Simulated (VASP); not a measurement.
**A VASP study of TiGe (AM05): structure first, properties next**

Aim: relax TiGe, then compute properties on the relaxed cell. The steps: rough relaxation of the start cell, relaxing cell and atoms (AM05), density, ELF and potential (AM05), bands along the symmetry lines (AM05), total and projected DOS (AM05), vibrations at Γ (AM05) and field gradients at the nuclei (AM05). The cell is invented: it takes the structure of a Materials Project entry for ZrTi (space group 123 there), with some of its atoms replaced by other elements, volume scaled by an estimate. It may not be a known or stable phase. Left out of this account: at least 1 further run (bands with HSE06: it ended just at its time limit, and its output was not read). The atoms of the start are displaced at random from the sites of a P4/mmm cell.

Program: VASP 6.6.1. Level of theory: AM05; plane waves and PAW (Ge_d, Ti_sv), in the first sound run; inputs show where later runs differ. Results are calculated unless marked as measured.

This is a report of a sequence of runs, with most program output left out.

### 1. Starting point

Before any relaxation, the start is as follows. The structure is tetragonal, space group P4mm (No. 99). That holds within 0.01 Å; VASP, at its tighter tolerance, finds 1 operation. The conventional cell has a = 2.893 Å, b = 2.893 Å, c = 3.903 Å, α = 90.00°, β = 90.00°, γ = 90.00°. Ge has 8 Ti at 2.82 to 2.83 Å and 4 Ge at 2.89 Å nearest. Ti has 8 Ge at 2.82 to 2.83 Å and 4 Ti at 2.89 Å nearest. It derives from ZrTi. It takes the structure of a Materials Project entry for ZrTi (space group 123 there), with some of its atoms replaced by other elements, volume scaled by an estimate. Farther neighbours are not listed. That group holds within 0.01 Å; judged at 0.001 Å it is Cm (No. 8).

### 2. Rough relaxation of the start cell

The start is only an estimate, so a cheap relaxation brings it near a minimum before any careful run. AM05 is built from the electron gas and the surface model, and does well on lattice constants.

Contents of INCAR:

```
SYSTEM = TiGe
PREC = Normal
ENCUT = 410
EDIFF = 1E-05
NELM = 60
ISMEAR = 0
SIGMA = 0.05
LREAL = .FALSE.
ALGO = Fast
GGA = AM
NBANDS = 19
LORBIT = 11
LWAVE = .FALSE.
LCHARG = .FALSE.
IBRION = 2
NSW = 40
ISIF = 3
EDIFFG = -0.04
```

Contents of POSCAR:

```
TiGe
1.0
    2.8934890000      0.0000000000      0.0000000000
    0.0000000000      2.8934890000      0.0000000000
    0.0000000000      0.0000000000      3.9030970000
Ge Ti
1 1
Direct
    0.5010370000      0.4983270000      0.5017120000
    0.0004820000     -0.0010420000     -0.0001530000
```

Contents of KPOINTS:

```
Automatic mesh
0
Gamma
6 6 4
0 0 0
```

Potentials, in the order of the species: Ge_d and Ti_sv (PBE family, release 64).

Run with:

```console
$ mpirun -np 1 vasp_std
```

The job ended after 3.6 min (1 MPI rank of AMD EPYC 7R43, shared host; peak memory 0.1 GiB).

The k-mesh is coarse for a metal. This relaxation is a rough one on cheap settings, only to bring the start near its minimum. The PAW data sets were made with PBE, which is usual practice but a small mismatch for other functionals.

The steps of the relaxation:

```csv
step,energy less that of the first step (eV),largest force (eV/Å),pressure (GPa),volume (Å³)
1,0.0000,0.0457,-8.04,32.68
2,-0.0353,0.0285,6.78,28.95
3,-0.0647,0.0412,1.69,30.36
4,-0.0626,0.0426,-1.46,30.71
5,-0.0641,0.0417,-1.00,30.53
6,-0.0645,0.0410,-0.55,30.45
7,-0.0646,0.0400,-0.90,30.40
8,-0.0650,0.0064,-0.32,30.37
9,-0.0651,0.0181,-0.21,30.35
```

```csv
cell as run,before,after,change
a (Å),2.893,2.835,-2.0 %
b (Å),2.893,2.835,-2.0 %
c (Å),3.903,3.777,-3.2 %
volume (Å³/atom),16.34,15.18,-7.1 %
```

The relaxed structure:

```xyz
2
Lattice="2.8347 0.0000 0.0000 0.0000 2.8347 0.0000 0.0000 0.0000 3.7770" Properties=species:S:1:pos:R:3 pbc="T T T"
Ge    1.4200    1.4129    1.8908
Ti    0.0016   -0.0032    0.0036
```

Numbers from this step:

```yaml
electrons: 26
bands: 19
irreducible_k_points: 76
symmetry_operations: 1
free_energy_toten: -13.80 eV
energy_at_zero_smearing: -13.80 eV
fermi_energy: 9.730 eV
pressure: -0.2127 GPa
metallic_judged_on_the_points_sampled: yes
scf_cycles_over_all_ionic_steps: 143
```

It ends with a largest force of 0.018 eV/Å and a pressure of -0.21 GPa.

### 3. Relaxing cell and atoms (AM05)

Properties are meant for the cell that this level of theory prefers, so cell and atoms are relaxed first (ISIF = 3) until forces and stress are small; EDIFFG sets the threshold.

Contents of INCAR:

```
SYSTEM = TiGe
PREC = Accurate
ENCUT = 410
EDIFF = 1E-06
NELM = 100
ISMEAR = 0
SIGMA = 0.05
LREAL = .FALSE.
ALGO = Normal
GGA = AM
NBANDS = 19
LORBIT = 11
LWAVE = .FALSE.
LCHARG = .FALSE.
IBRION = 2
NSW = 60
ISIF = 3
EDIFFG = -0.01
```

Contents of POSCAR:

```
TiGe
1.0
    2.8347128600      0.0000000000      0.0000000000
    0.0000000000      2.8347128600      0.0000000000
    0.0000000000      0.0000000000      3.7770349300
Ge Ti
1 1
Direct
    0.5000000000      0.5000000000      0.5000000000
    0.0000000000      0.0000000000      0.0000000000
```

Contents of KPOINTS:

```
Automatic mesh
0
Gamma
7 7 5
0 0 0
```

The cell reached was symmetrised within 0.01 Å before this step, which raises the operations from 1 to 16, which the run then keeps.

Run with:

```console
$ mpirun -np 1 vasp_std
```

Run time: 61 s. Hardware: 1 MPI rank; peak memory 0.11 GiB.

The run keeps the 16 symmetry operations of its start, so it cannot find a distortion of lower symmetry.

The steps of the relaxation:

```csv
step,energy less that of the first step (eV),largest force (eV/Å),pressure (GPa),volume (Å³)
1,0.0000,0.0000,-0.06,30.35
2,-0.0001,0.0000,-0.12,30.32
3,0.0000,0.0000,0.21,30.29
4,-0.0001,0.0000,0.25,30.31
5,-0.0001,0.0000,0.15,30.32
6,-0.0001,0.0000,0.02,30.32
```

```csv
"conventional cell, symmetrised",before,after,change
a (Å),2.835,2.836,+0.0 %
b (Å),2.835,2.836,+0.0 %
c (Å),3.777,3.770,-0.2 %
volume (Å³/atom),15.18,15.16,-0.1 %
```

Final coordinates:

```
Ge Ti
1.0
     2.83587    0.00000    0.00000
     0.00000    2.83587    0.00000
     0.00000    0.00000    3.77019
Ge Ti
1 1
Direct
  0.50000 0.50000 0.50000
  0.00000 0.00000 0.00000
```

This step gave:

```
irreducible k-points            : 30
symmetry operations             : 16
free energy (TOTEN)             : -13.83 eV
energy at zero smearing         : -13.83 eV
Fermi energy                    : 9.631 eV
pressure                        : 0.01998 GPa
SCF cycles over all ionic steps : 39
```

It ends with forces that vanish by symmetry and a pressure of 0.02 GPa.

### 4. Density, ELF and potential (AM05)

The relaxed cell gets a fresh self-consistent run, on a basis set for its own volume, to fix the density and to check the remaining stress.

Edit INCAR of step 3 so:

```diff
@@ -13,6 +13,5 @@
 LWAVE = .FALSE.
-LCHARG = .FALSE.
-IBRION = 2
-NSW = 60
-ISIF = 3
-EDIFFG = -0.01
+LCHARG = .TRUE.
+ISIF = 2
+LELF = .TRUE.
+LVHAR = .TRUE.
```

Contents of POSCAR:

```
TiGe
1.0
    2.8358654604      0.0000000000      0.0000000000
    0.0000000000      2.8358654604      0.0000000000
    0.0000000000      0.0000000000      3.7701852880
Ge Ti
1 1
Direct
    0.5000000000      0.5000000000      0.5000000000
    0.0000000000      0.0000000000      0.0000000000
```

KPOINTS is that of step 3.

Run with:

```console
$ mpirun -np 1 vasp_std
```

The job ended after 28 s (1 MPI rank; peak memory 0.1 GiB).

Numbers from this step:

* SCF cycles: 14
* pressure: 0.08192 GPa

Valence electrons inside each PAW sphere by angular momentum. Sphere charges, by row:

```csv
atom,s (e),p (e),d (e),tot (e)
Ge1,1.136,1.268,10.06,12.46
Ti2,2.188,6.116,2.042,10.35
```

Valence density in the ac plane at fractional y = 0.000, with atoms of Ti within 0.2 Å of it. It is the smooth field of the valence electrons, not physical close to the nuclei.

Values in e/Å³, 18 rows by 15 columns, each cell a mean:
```
12 10  7  3  1  0  0  0  0  0  0  1  3  7 10
 7  6  4  2  1  0  0  0  0  0  0  1  2  4  6
 3  3  2  1  0  0  0  0  0  0  0  0  1  2  3
 1  1  1  0  0  0  0  0  0  0  0  0  0  1  1
 0  0  0  0  0  0  0  0  0  0  0  0  0  0  0
 0  0  0  0  0  0  0  0  0  0  0  0  0  0  0
 0  0  0  0  0  0  0  0  0  0  0  0  0  0  0
 0  0  0  0  0  0  0  0  0  0  0  0  0  0  0
 0  0  0  0  0  0  0  0  0  0  0  0  0  0  0
 0  0  0  0  0  0  0  0  0  0  0  0  0  0  0
 0  0  0  0  0  0  0  0  0  0  0  0  0  0  0
 0  0  0  0  0  0  0  0  0  0  0  0  0  0  0
 0  0  0  0  0  0  0  0  0  0  0  0  0  0  0
 1  1  1  0  0  0  0  0  0  0  0  0  0  1  1
 3  2  2  1  0  0  0  0  0  0  0  0  1  2  2
 7  6  4  2  1  0  0  0  0  0  0  1  2  4  6
12 10  7  3  1  0  0  0  0  0  0  1  3  7 10
15 13  8  4  2  1  0  0  0  0  1  2  4  8 13
```
Columns run along a (2.8 Å), rows up along c (3.8 Å). Atoms in or near the plane, at fractional coordinates: Ti at (0.00, 0.00).

ELF in the ac plane at fractional y = 0.000, with atoms of Ti within 0.2 Å of it. It is the smooth field of the valence electrons, not physical close to the nuclei.

Ten even steps from '_' (0.10) to '@' (0.97):
```
@@@@%%++--::..::::..::--++%%@@
%%%%**--::....::::....::--**%%
++++--..____..----..____..--++
::::..______::----::______..::
__________..--------..________
________..::--------::..______
____....::------------::....__
....::::::------------::::::..
::::::::----------------::::::
::::::::----------------::::::
....::::::------------::::::..
____....::------------::....__
________..::--------::..______
__________..--------..________
::::..______::----::______..::
++++--..____..----..____..--++
%%%%**--::....::::....::--**%%
@@@@%%++--::..::::..::--++%%@@
@@@@%%++--::..::::..::--++%%@@
```
Columns run along a (2.8 Å), rows up along c (3.8 Å). Atoms in or near the plane, at fractional coordinates: Ti at (0.00, 0.00).

Electrostatic potential energy in the ac plane at fractional y = 0.000, with atoms of Ti within 0.2 Å of it. With pseudopotentials it is smooth inside the atoms' cores, unlike the true potential.

Values in eV, 18 rows by 15 columns, each cell a mean:
```
-63 -63 -58 -45 -29 -11  -3  -2  -2  -3 -11 -29 -45 -58 -63
-59 -57 -50 -37 -21  -7  -2  -1  -1  -2  -7 -21 -37 -50 -57
-44 -42 -34 -24 -11  -3  -2   0   0  -2  -3 -11 -24 -34 -42
-25 -23 -17 -10  -4  -2  -1   0   0  -1  -2  -4 -10 -17 -23
 -8  -7  -5  -3  -2  -1   0   0   0   0  -1  -2  -3  -5  -7
 -2  -2  -2  -1  -1   0   0   0   0   0   0  -1  -1  -2  -2
  0   0   0   0   0   0   0   0   0   0   0   0   0   0   0
  1   1   1   1   0   0   0  -1  -1   0   0   0   1   1   1
  2   2   2   1   1   0  -1  -1  -1  -1   0   1   1   2   2
  1   1   1   1   0   0   0  -1  -1   0   0   0   1   1   1
  0   0   0   0   0   0   0   0   0   0   0   0   0   0   0
 -2  -2  -2  -1  -1   0   0   0   0   0   0  -1  -1  -2  -2
 -8  -7  -5  -3  -2  -1   0   0   0   0  -1  -2  -3  -5  -7
-24 -22 -16  -9  -4  -2  -1   0   0  -1  -2  -4  -9 -16 -22
-43 -41 -34 -23 -10  -3  -2   0   0  -2  -3 -10 -23 -34 -41
-59 -56 -49 -36 -21  -7  -2  -1  -1  -2  -7 -21 -36 -49 -56
-63 -62 -58 -45 -28 -11  -3  -2  -2  -3 -11 -28 -45 -58 -62
-63 -63 -61 -48 -31 -13  -3  -2  -2  -3 -13 -31 -48 -61 -63
```
Columns run along a (2.8 Å; values clipped at the 3rd and 97th percentile), rows up along c (3.8 Å). Atoms in or near the plane, at fractional coordinates: Ti at (0.00, 0.00).

In this run the pressure is 0.08 GPa, small enough to go on; single stress components reach 0.11 GPa.

### 5. Bands along the symmetry lines (AM05)

The mesh alone shows little of the dispersion and can miss band extrema, so KPOINTS_OPT adds a path through the symmetry points after the self-consistent cycle.

Contents of INCAR:

```
SYSTEM = TiGe
PREC = Accurate
ENCUT = 410
EDIFF = 1E-06
NELM = 100
ISMEAR = 0
SIGMA = 0.05
LREAL = .FALSE.
ALGO = Normal
GGA = AM
NBANDS = 25
LORBIT = 11
LWAVE = .FALSE.
LCHARG = .FALSE.
```

POSCAR is that of step 4.

KPOINTS is that of step 4.

Contents of KPOINTS_OPT:

```
Line mode
16
Line-mode
Reciprocal
  0.00000000   0.00000000   0.00000000 GAMMA
  0.00000000   0.50000000   0.00000000 X

  0.00000000   0.50000000   0.00000000 X
  0.50000000   0.50000000   0.00000000 M

  0.50000000   0.50000000   0.00000000 M
  0.00000000   0.00000000   0.00000000 GAMMA

  0.00000000   0.00000000   0.00000000 GAMMA
  0.00000000   0.00000000   0.50000000 Z

  0.00000000   0.00000000   0.50000000 Z
  0.00000000   0.50000000   0.50000000 R

  0.00000000   0.50000000   0.50000000 R
  0.50000000   0.50000000   0.50000000 A

  0.50000000   0.50000000   0.50000000 A
  0.00000000   0.00000000   0.50000000 Z

  0.00000000   0.50000000   0.00000000 X
  0.00000000   0.50000000   0.50000000 R

  0.50000000   0.50000000   0.00000000 M
  0.50000000   0.50000000   0.50000000 A
```

Run with:

```console
$ mpirun -np 1 vasp_std
```

Run time: 95 s. Hardware: 1 MPI rank; peak memory 0.11 GiB.

Spin-orbit coupling is off here; it would split degenerate levels.

Numbers from this step:

```
bands    : 25
pressure : 0.06937 GPa
```

Electronic bands along the path, in eV, zero at the Fermi level; # counts the bands kept in this run:

```csv
point,#1,#2,#3,#4,#5,#6,#7,#8
Γ,-12.51,-2.19,-1.55,-1.30,1.84,1.84,2.85,5.00
0.53 of the way,-11.17,-2.87,-2.29,-1.32,1.59,1.99,2.07,3.34
X,-8.80,-6.53,-2.79,-0.73,0.92,2.11,3.92,5.22
0.47 of the way,-8.11,-5.48,-1.97,-0.77,0.18,0.74,3.54,4.35
M,-6.64,-3.04,-3.04,-0.83,-0.34,-0.34,1.73,3.38
0.47 of the way,-9.94,-2.31,-1.83,-1.81,0.54,0.88,2.54,2.90
Γ,-12.51,-2.19,-1.55,-1.30,1.84,1.84,2.85,5.00
0.47 of the way,-12.03,-4.70,-1.21,-0.06,1.23,1.23,2.86,6.27
Z,-11.21,-6.65,-1.11,0.64,0.72,0.72,2.86,8.04
0.53 of the way,-10.27,-5.19,-2.22,-0.68,1.16,1.28,1.93,3.88
R,-8.88,-4.96,-2.98,-1.50,1.32,1.57,1.82,2.81
0.47 of the way,-7.91,-4.67,-3.45,0.08,0.98,1.78,1.78,2.17
A,-4.44,-4.38,-4.38,-3.99,2.03,3.01,3.88,4.23
0.47 of the way,-9.23,-4.28,-2.56,0.46,0.47,1.15,1.49,2.35
Z,-11.21,-6.65,-1.11,0.64,0.72,0.72,2.86,8.04
jump to X,-8.80,-6.53,-2.79,-0.73,0.92,2.11,3.92,5.22
0.47 of the way,-8.84,-5.97,-2.87,-0.85,1.09,1.98,2.71,3.65
R,-8.88,-4.96,-2.98,-1.50,1.32,1.57,1.82,2.81
jump to M,-6.64,-3.04,-3.04,-0.83,-0.34,-0.34,1.73,3.38
0.47 of the way,-6.12,-3.79,-3.79,-1.05,-0.05,1.15,1.15,3.88
A,-4.44,-4.38,-4.38,-3.99,2.03,3.01,3.88,4.23
```

Of the projections kept (Ge, Ti), the largest for each band there, as a share of the weight inside these atoms' spheres; weight between the spheres isn't counted:

```csv
point,#1,#2,#3,#4,#5,#6,#7,#8
Γ,Ge 0.87,Ti 0.90,Ge 0.79,Ti 0.97,Ti 0.98,Ti 0.98,Ti 1.00,Ge 0.90
X,Ge 0.92,Ge 0.67,Ti 0.65,Ti 1.00,Ti 0.93,Ti 1.00,Ti 0.94,Ge 0.56
M,Ge 0.76,Ge 0.86,Ge 0.86,Ti 0.84,Ti 0.92,Ti 0.92,Ti 0.65,Ge 1.00
Γ,Ge 0.87,Ti 0.90,Ge 0.79,Ti 0.97,Ti 0.98,Ti 0.98,Ti 1.00,Ge 0.90
Z,Ge 0.92,Ge 0.50,Ti 1.00,Ti 0.96,Ti 0.84,Ti 0.84,Ti 1.00,Ge 0.65
R,Ge 0.86,Ge 0.84,Ge 0.67,Ti 0.93,Ti 0.98,Ti 0.96,Ti 0.97,Ti 0.84
```

There is no gap at this level.

### 6. Total and projected DOS (AM05)

Here the states are counted by energy and projected on the atoms. The mesh is finer than in the run before.

Edit INCAR of step 5 so:

```diff
@@ -5,3 +5,3 @@
 NELM = 100
-ISMEAR = 0
+ISMEAR = -5
 SIGMA = 0.05
@@ -14 +14,2 @@
 LCHARG = .FALSE.
+NEDOS = 2001
```

POSCAR is that of step 5.

Contents of KPOINTS:

```
Automatic mesh
0
Gamma
10 10 8
0 0 0
```

Run with:

```console
$ mpirun -np 1 vasp_std
```

It took 85 s on 1 MPI rank; peak memory 0.14 GiB.

With tetrahedra the forces and stress of a metal are not exact derivatives of the energy.

Numbers from this step:

- SCF cycles: 16
- irreducible k-points: 105
- free energy (TOTEN): -13.81 eV
- Fermi energy: 9.671 eV
- pressure: 0.6875 GPa
- DOS at the Fermi level, one point of the energy grid: 0.7909 states/eV/cell

(Continued in part 2 of 2.)

[Lines on the potential files, build, host, timing and source positions are cut from VASP's logs without a mark.]

[Logs are printed without paths, hosts, clocks, repeated set-up lines and the standing remarks that a program may print on its own settings, such as how far it seeks lower states.]

[Hosts, paths, dates, database ids (printed as entryN), source tags and the programs' standing remarks are cut or masked in the printed files.]

[A measured line is paired with the nearest computed mode of its activity, which favours agreement.]

[In band tables of VASP the shares of atoms and orbitals are scaled to a sum of 1 inside the atoms' spheres.]
